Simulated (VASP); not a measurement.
# In15CuP16 (a cell with a defect) in VASP: single point with PBE

Aim: the single point of In15CuP16 (a cell with a defect) with PBE.

All numbers are computed with VASP 6.6.1; they aren't measurements. Logs are shortened: lines on timing, memory, paths and dates and some standing lists are left out, and cuts for length are marked.

## Step 1: The cell of the first run

The cell holds a defect, 32 atoms: a = 10.323 Å, b = 10.323 Å, c = 10.323 Å, α = 109.47°, β = 109.47°, γ = 109.47°.

## Step 2: Single point, PBE, collinear spin

The input, INCAR:

```
SYSTEM = In15CuP16
PREC = Accurate
ENCUT = 520
EDIFF = 1E-6
ISMEAR = 0
SIGMA = 0.02
LREAL = Auto
LASPH = .TRUE.
NELM = 200
ALGO = Normal
ISIF = 2
LWAVE = .FALSE.
LCHARG = .FALSE.
ISPIN = 2
MAGMOM = 2 0 0 0 0 0 0 0 0 0 0 0 0 0 0 0 0 0 0 0 0 0 0 0 0 0 0 0 0 0 0 0
LORBIT = 11
LMAXMIX = 4
GGA = PE
NBANDS = 169
GGA_COMPAT = .FALSE.
KPAR = 2
NCORE = 2
```

The input, KPOINTS:

```
Automatic mesh
0
Gamma
  2 2 2
  0.5 0.5 0.5
```

The input, POSCAR:

```
In15CuP16
1.0
   -5.9597880289      5.9597880289      5.9597880289
    5.9597880289     -5.9597880289      5.9597880289
    5.9597880289      5.9597880289     -5.9597880289
Cu In P
1 15 16
Direct
    0.5000000000      0.5000000000      0.0000000000
    0.5000000000      0.7450713445      0.7526888547
    0.5000000000      0.0000000000      0.5000000000
    0.7450713445      0.2526888547      0.0000000000
    0.5000000000      0.2526888547      0.2450713445
    0.7450713445      0.5000000000      0.7526888547
    0.7473111453      0.7473111453      0.4923824897
    0.0000000000      0.0000000000      0.0000000000
    0.7473111453     -0.0076175103      0.2473111453
    0.0076175103      0.2549286555      0.7549286555
    0.0000000000      0.5000000000      0.5000000000
    0.2526888547      0.7450713445      0.0000000000
   -0.0076175103      0.7473111453      0.2473111453
    0.2549286555      0.0076175103      0.7549286555
    0.2549286555      0.2549286555      0.5076175103
    0.2526888547      0.5000000000      0.2450713445
    0.2717499996      0.5000000000      0.0000000000
    0.2510430887      0.7522227588      0.7510430887
    0.2477772412     -0.0011796701      0.4988203299
    0.5000000000      0.2717499996      0.0000000000
    0.2510430887      0.2510430887      0.2522227588
    0.5000000000      0.5000000000      0.7717499996
    0.5000000000      0.7489569113      0.5011796701
    0.7489569113      0.0011796701      0.0000000000
    0.5000000000      0.0011796701      0.2489569113
    0.7522227588      0.2510430887      0.7510430887
    0.7489569113      0.5000000000      0.5011796701
    0.0011796701      0.7489569113      0.0000000000
    0.7282500004      0.7282500004      0.2282500004
   -0.0011796701     -0.0011796701      0.7477772412
   -0.0011796701      0.2477772412      0.4988203299
    0.0011796701      0.5000000000      0.2489569113
```

Potentials or basis: VASP PAW PBE potentials, release 64 (Cu, In_d, P).

The run is started by

```console
cat potpaw_PBE.64/Cu/POTCAR potpaw_PBE.64/In_d/POTCAR potpaw_PBE.64/P/POTCAR > POTCAR
mpirun -np 4 vasp_std > vasp.out
```

OUTCAR:

```text
SYSTEM = In15CuP16
   PREC = Accurate
   ENCUT = 520
   EDIFF = 1E-6
   ISMEAR = 0
   LREAL = Auto
   LASPH = .TRUE.
   NELM = 200
   ISIF = 2
   ISPIN = 2
   LORBIT = 11
   GGA = PE

 ion  position               nearest neighbor table
   1  0.500  0.500  0.000-  17 2.36  20 2.36  22 2.36  29 2.36
   2  0.500  0.745  0.753-  18 2.59  24 2.59  22 2.60  23 2.61
   3  0.500  0.000  0.500-  19 2.60  23 2.60  25 2.60  26 2.60
   4  0.745  0.253  0.000-  26 2.59  32 2.59  20 2.60  24 2.61
   5  0.500  0.253  0.245-  21 2.59  27 2.59  20 2.60  25 2.61
   6  0.745  0.500  0.753-  26 2.59  28 2.59  22 2.60  27 2.61
[... 24 lines left out ...]
  31  0.999  0.248  0.499-  10 2.59  15 2.59  11 2.60   9 2.61
  32  0.001  0.500  0.249-   4 2.59  13 2.59  11 2.60  16 2.61

  LATTYP: Found a body centered cubic cell.
 ALAT       =    11.9195760578

  Lattice vectors:

 A1 = (  -5.9597880289,   5.9597880289,   5.9597880289)
 A2 = (   5.9597880289,  -5.9597880289,   5.9597880289)
 A3 = (   5.9597880289,   5.9597880289,  -5.9597880289)

Analysis of symmetry for initial positions (statically):
=====================================================================
 Subroutine PRICEL returns:
 Original cell was already a primitive cell.

 Routine SETGRP: Setting up the symmetry group for a
 body centered cubic supercell.

 Subroutine GETGRP returns: Found 24 space group operations
 (whereof  8 operations were pure point group operations)
 out of a pool of 48 trial point group operations.

The static configuration has the point symmetry D_2d.
 The point group associated with its full space group is T_d .

Analysis of symmetry for dynamics (positions and initial velocities):
=====================================================================
 Subroutine PRICEL returns:
 Original cell was already a primitive cell.

 Routine SETGRP: Setting up the symmetry group for a
 body centered cubic supercell.

 Subroutine GETGRP returns: Found 24 space group operations
 (whereof  8 operations were pure point group operations)
 out of a pool of 48 trial point group operations.

The dynamic configuration has the point symmetry D_2d.
 The point group associated with its full space group is T_d .

Analysis of structural, dynamic, and magnetic symmetry:
=====================================================================
 Subroutine PRICEL returns:
 Original cell was already a primitive cell.

 Routine SETGRP: Setting up the symmetry group for a
 body centered cubic supercell.

 Subroutine GETGRP returns: Found 24 space group operations
 (whereof  8 operations were pure point group operations)
 out of a pool of 48 trial point group operations.

The overall configuration has the point symmetry D_2d.
 The point group associated with its full space group is T_d .

 Subroutine INISYM returns: Found 24 space group operations
 (whereof  8 operations are pure point group operations),
 and found     1 'primitive' translations

----------------------------------------------------------------------------------------

                                     Primitive cell

  volume of cell :     846.7446

  direct lattice vectors                    reciprocal lattice vectors
    -5.959788029  5.959788029  5.959788029     0.000000000  0.083895601  0.083895601
     5.959788029 -5.959788029  5.959788029     0.083895601  0.000000000  0.083895601
     5.959788029  5.959788029 -5.959788029     0.083895601  0.083895601  0.000000000

  length of vectors
    10.322655668 10.322655668 10.322655668     0.118646297  0.118646297  0.118646297

  position of ions in fractional coordinates (direct lattice)
     0.500000000  0.500000000  0.000000000
     0.500000000  0.745071344  0.752688855
     0.500000000  0.000000000  0.500000000
     0.745071344  0.252688855  0.000000000
     0.500000000  0.252688855  0.245071344
     0.745071344  0.500000000  0.752688855
[... 24 lines left out ...]
     0.998820330  0.247777241  0.498820330
     0.001179670  0.500000000  0.248956911

  ion indices of the primitive-cell ions
   primitive index   ion index
                 1           1
                 2           2
                 3           3
                 4           4
                 5           5
                 6           6
[... 24 lines left out ...]
                31          31
                32          32

----------------------------------------------------------------------------------------

 KPOINTS: Automatic mesh

Automatic generation of k-mesh.
 Grid dimensions read from file:
 generate k-points for:    2    2    2

 Generating k-lattice:

  Cartesian coordinates                     Fractional coordinates (reciprocal lattice)
     0.000000000  0.041947801  0.041947801     0.500000000  0.000000000  0.000000000
     0.041947801  0.000000000  0.041947801     0.000000000  0.500000000  0.000000000
     0.041947801  0.041947801  0.000000000     0.000000000  0.000000000  0.500000000

  Length of vectors
     0.059323149  0.059323149  0.059323149

  Shift w.r.t. Gamma in fractional coordinates (k-lattice)
     0.500000000  0.500000000  0.500000000

 Subroutine IBZKPT returns following result:
 ===========================================

 Found      2 irreducible k-points:

 Following reciprocal coordinates:
            Coordinates               Weight
  0.250000  0.250000  0.250000      2.000000
 -0.250000  0.250000  0.250000      6.000000
   k-points           NKPTS =      2   k-points in BZ     NKDIM =      2   number of bands    NBANDS=    169
   number of dos      NEDOS =    301   number of ions     NIONS =     32
   total plane-waves  NPLWV = 512000
   dimension x,y,z NGX =    80 NGY =   80 NGZ =   80
   dimension x,y,z NGXF=   160 NGYF=  160 NGZF=  160
   ions per type =               1  15  16
   NGX,Y,Z   is equivalent  to a cutoff of  12.88, 12.88, 12.88 a.u.
   NGXF,Y,Z  is equivalent  to a cutoff of  25.77, 25.77, 25.77 a.u.
 SYSTEM =  In15CuP16
   PREC   = accura    normal or accurate (medium, high low for compatibility)
   ISTART =      0    job   : 0-new  1-cont  2-samecut
   ICHARG =      2    charge: 1-file 2-atom 10-const
   ISPIN  =      2    spin polarized calculation?
   LNONCOLLINEAR =      F non collinear calculations
   LSORBIT =      F    spin-orbit coupling
   LASPH  =      T    aspherical Exc in radial PAW
   ENCUT  =  520.0 eV  38.22 Ry    6.18 a.u.  19.19 19.19 19.19*2*pi/ulx,y,z
   NELM   =    200;   NELMIN=  2; NELMDL= -5     # of ELM steps
   EDIFF  = 0.1E-05   stopping-criterion for ELM
   LREAL  =      T    real-space projection
   EDIFFG = 0.1E-04   stopping-criterion for IOM
   NSW    =      0    number of steps for IOM
   IBRION =     -1    ionic relax: 0-MD 1-quasi-New 2-CG
   NFREE  =      0    steps in history (QN), initial steepest desc. (CG)
   ISIF   =      2    stress and relaxation
   ISYM   =      2    0-nonsym 1-usesym 2-fastsym
   POTIM  = 0.5000    time-step for ionic-motion
   TEBEG  =    0.0;   TEEND  =   0.0 temperature during run
   PSTRESS=    0.0 pullay stress
   NELECT =     286.0000    total number of electrons
   NUPDOWN=      -1.0000    fix difference up-down
   EMIN   =  10.00;   EMAX   =-10.00  energy-range for DOS
   EFERMI =   0.00;   METHOD = LEGACY
   ISMEAR =     0;   SIGMA  =   0.02  broadening in eV -4-tet -1-fermi 0-gaus
   EFERMI_NEDOS =   21; number of points for ismear=-14 and -15
   IALGO  =     38    algorithm
   IMIX   =      4    mixing-type and parameters
     AMIX     =   0.40;   BMIX     =  1.00
     AMIX_MAG =   1.60;   BMIX_MAG =  1.00
  volume/ion in A,a.u.               =      26.46       178.57
  Fermi-wavevector in a.u.,A,eV,Ry     =   1.140108  2.154492 17.685485  1.299846
  Thomas-Fermi vector in A             =   2.276811
   LORBIT       =     11    0 simple, 1 ext, 2 COOP (PROOUT), +10 PAW based schemes
   GGA     = PE    functional components
   LHFCALC =     F    Hartree Fock is set to
   AEXX    =    0.0000 exact exchange contribution
   IVDW    =     0    specifies the selected vdW correction
   LEPSILON=     F    determine dielectric tensor
   LRPA    =     F    only Hartree local field effects (RPA)
 spin polarized calculation
 Gauss-broadening in eV      SIGMA  =   0.02
  energy-cutoff  :      520.00
  volume of cell :      846.74
 maximum number of plane-waves:     22768
 NGX is ok and might be reduce to    80
   NGX = 39   NGY = 39   NGZ = 39

 number of electron     285.9999997 magnetization       1.9998668

 Free energy of the ion-electron system (eV)
  ---------------------------------------------------
  ext. energy  EPLUGINS =         0.00000000
  ---------------------------------------------------
  free energy    TOTEN  =      -133.66604067 eV

  energy without entropy =     -133.66074053  energy(sigma->0) =     -133.66339060

 E-fermi :   4.3295     XC(G=0):  -9.0326

 val. band max:        4.2429648798   @ k =   0.2500   0.2500   0.2500
 cond. band min:       4.3432034719   @ k =  -0.2500   0.2500   0.2500
 fundamental gap:      0.1002385921
 Fermi energy:         4.3295222392

 spin component 1

 k-point     1 :       0.2500    0.2500    0.2500
  band No.  band energies     occupation
      1      -9.7497      1.00000
      2      -9.7497      1.00000
      3      -9.7497      1.00000
      4      -9.7486      1.00000
      5      -9.7486      1.00000
      6      -9.7486      1.00000
[... 147 lines left out ...]
    154       7.0567      0.00000
    155       7.0567      0.00000

 k-point     2 :      -0.2500    0.2500    0.2500
  band No.  band energies     occupation
      1      -9.7665      1.00000
      2      -9.7665      1.00000
      3      -9.7601      1.00000
      4      -9.7471      1.00000
      5      -9.7406      1.00000
      6      -9.7406      1.00000
[... 147 lines left out ...]
    154       7.3464      0.00000
    155       7.4333      0.00000
 Fermi energy:         4.3295222392

 spin component 2

 k-point     1 :       0.2500    0.2500    0.2500
  band No.  band energies     occupation
      1      -9.7444      1.00000
      2      -9.7444      1.00000
      3      -9.7444      1.00000
      4      -9.7436      1.00000
      5      -9.7436      1.00000
      6      -9.7428      1.00000
[... 147 lines left out ...]
    154       7.0908      0.00000
    155       7.0908      0.00000

 k-point     2 :      -0.2500    0.2500    0.2500
  band No.  band energies     occupation
      1      -9.7607      1.00000
      2      -9.7607      1.00000
      3      -9.7543      1.00000
      4      -9.7416      1.00000
      5      -9.7351      1.00000
      6      -9.7351      1.00000
[... 147 lines left out ...]
    154       7.3827      0.00000
    155       7.4791      0.00000
 [bands above 155 left out]

------------------------ aborting loop because EDIFF is reached ----------------------------------------

  FORCE on cell =-STRESS in cart. coord.  units (eV):
  Direction    XX          YY          ZZ          XY          YZ          ZX
  --------------------------------------------------------------------------------------
  -------------------------------------------------------------------------------------
  Total       -6.6586391     -6.6586391     -6.6586391      0.0000000     -0.0000000      0.0000000
  in kB      -12.5992190    -12.5992190    -12.5992190      0.0000000     -0.0000000      0.0000000
  external PRESSURE =     -12.5992190 kB  Pullay stress =       0.0000000 kB

 VOLUME and BASIS-vectors are now :
 -----------------------------------------------------------------------------
  energy-cutoff  :      520.00
  volume of cell :      846.74
      direct lattice vectors                 reciprocal lattice vectors
    -5.959788029  5.959788029  5.959788029     0.000000000  0.083895601  0.083895601
     5.959788029 -5.959788029  5.959788029     0.083895601  0.000000000  0.083895601
     5.959788029  5.959788029 -5.959788029     0.083895601  0.083895601  0.000000000

 POSITION                                       TOTAL-FORCE (eV/Angst)
 -----------------------------------------------------------------------------------
      0.00000      0.00000      5.95979         0.000000     -0.000000      0.000000
      5.94644      3.02529      2.93450        -0.015360     -0.005650      0.005650
      0.00000      5.95979      0.00000         0.000000     -0.000000      0.000000
     -2.93450      2.93450      5.94644        -0.005650      0.005650     -0.015360
     -0.01335      2.93450      3.02529        -0.015360      0.005650     -0.005650
      3.02529      5.94644      2.93450        -0.005650     -0.015360      0.005650
[... 24 lines left out ...]
     -1.50319      7.44892      4.45659         0.002939      0.006502      0.002939
      4.45659     -1.48913      1.50319         0.002939     -0.006502     -0.002939
 -----------------------------------------------------------------------------------
    total drift:                                0.000043      0.000043      0.000063

  FREE ENERGIE OF THE ION-ELECTRON SYSTEM (eV)
  ---------------------------------------------------
  free  energy   TOTEN  =      -133.6660406667 eV

  energy  without entropy=     -133.6607405278  energy(sigma->0) =     -133.66339060

 total charge

# of ion       s       p       d       tot
------------------------------------------
    1        0.434   0.384   9.109   9.927
    2        0.831   0.696   9.889  11.416
    3        0.828   0.698   9.890  11.416
    4        0.831   0.696   9.889  11.416
    5        0.831   0.696   9.889  11.416
    6        0.831   0.696   9.889  11.416
[... 24 lines left out ...]
   31        1.040   1.453   0.000   2.492
   32        1.040   1.453   0.000   2.492
--------------------------------------------------
tot         29.559  33.922 157.447 220.929

 magnetization (x)

# of ion       s       p       d       tot
------------------------------------------
    1       -0.003   0.040   0.266   0.303
    2       -0.002   0.008   0.004   0.010
    3       -0.002   0.004   0.002   0.005
    4       -0.002   0.008   0.004   0.010
    5       -0.002   0.008   0.004   0.010
    6       -0.002   0.008   0.004   0.010
[... 24 lines left out ...]
   31        0.001   0.026   0.000   0.026
   32        0.001   0.026   0.000   0.026
--------------------------------------------------
tot          0.004   0.847   0.320   1.171
```

Run time: 5.8 min. Hardware: 4 MPI ranks of AMD EPYC 9R45 (Zen 5), shared host; peak memory 0.88 GiB.

What came out:

- Free energy: -133.6660 eV
- Pressure: -1.3 GPa
- Largest force: 0.027 eV/Å
- Band gap on the k mesh: zero (filled and empty bands overlap)
- Net moment: 2.00 μB per cell
- Site moments: Cu +0.30; In +0.01; P +0.10, +0.03 (each value once) μB
- Valence electrons inside the program's atomic spheres: Cu 9.93; In 11.42; P 2.46, 2.49 (each value once)

Forces on the atoms (eV/Å):
```
Cu   0.000  0.000  0.000
In  -0.015 -0.006  0.006
In   0.000  0.000  0.000
In  -0.006  0.006 -0.015
In  -0.015  0.006 -0.006
In  -0.006 -0.015  0.006
In   0.006  0.006  0.015
In   0.000  0.000  0.000
In   0.006  0.015  0.006
In   0.015 -0.006 -0.006
In   0.000  0.000  0.000
In   0.006 -0.006 -0.015
In   0.015  0.006  0.006
In  -0.006  0.015 -0.006
In  -0.006 -0.006  0.015
In   0.006 -0.015 -0.006
P    0.016 -0.016 -0.016
P   -0.003  0.007 -0.003
P    0.007  0.003  0.003
P   -0.016  0.016 -0.016
P   -0.003 -0.003  0.007
P   -0.016 -0.016  0.016
P   -0.007 -0.003  0.003
P   -0.003  0.003 -0.007
P   -0.007  0.003 -0.003
P    0.007 -0.003 -0.003
P   -0.003 -0.007  0.003
P    0.003 -0.003 -0.007
P    0.016  0.016  0.016
P    0.003  0.003  0.007
P    0.003  0.007  0.003
P    0.003 -0.007 -0.003
```

Caveat: the k points lie up to 0.37 Å⁻¹ apart; spin-orbit coupling is left out, which moves the levels of the heavy elements.

The gap in the log of VASP goes by the Fermi energy; the results here count the filled bands.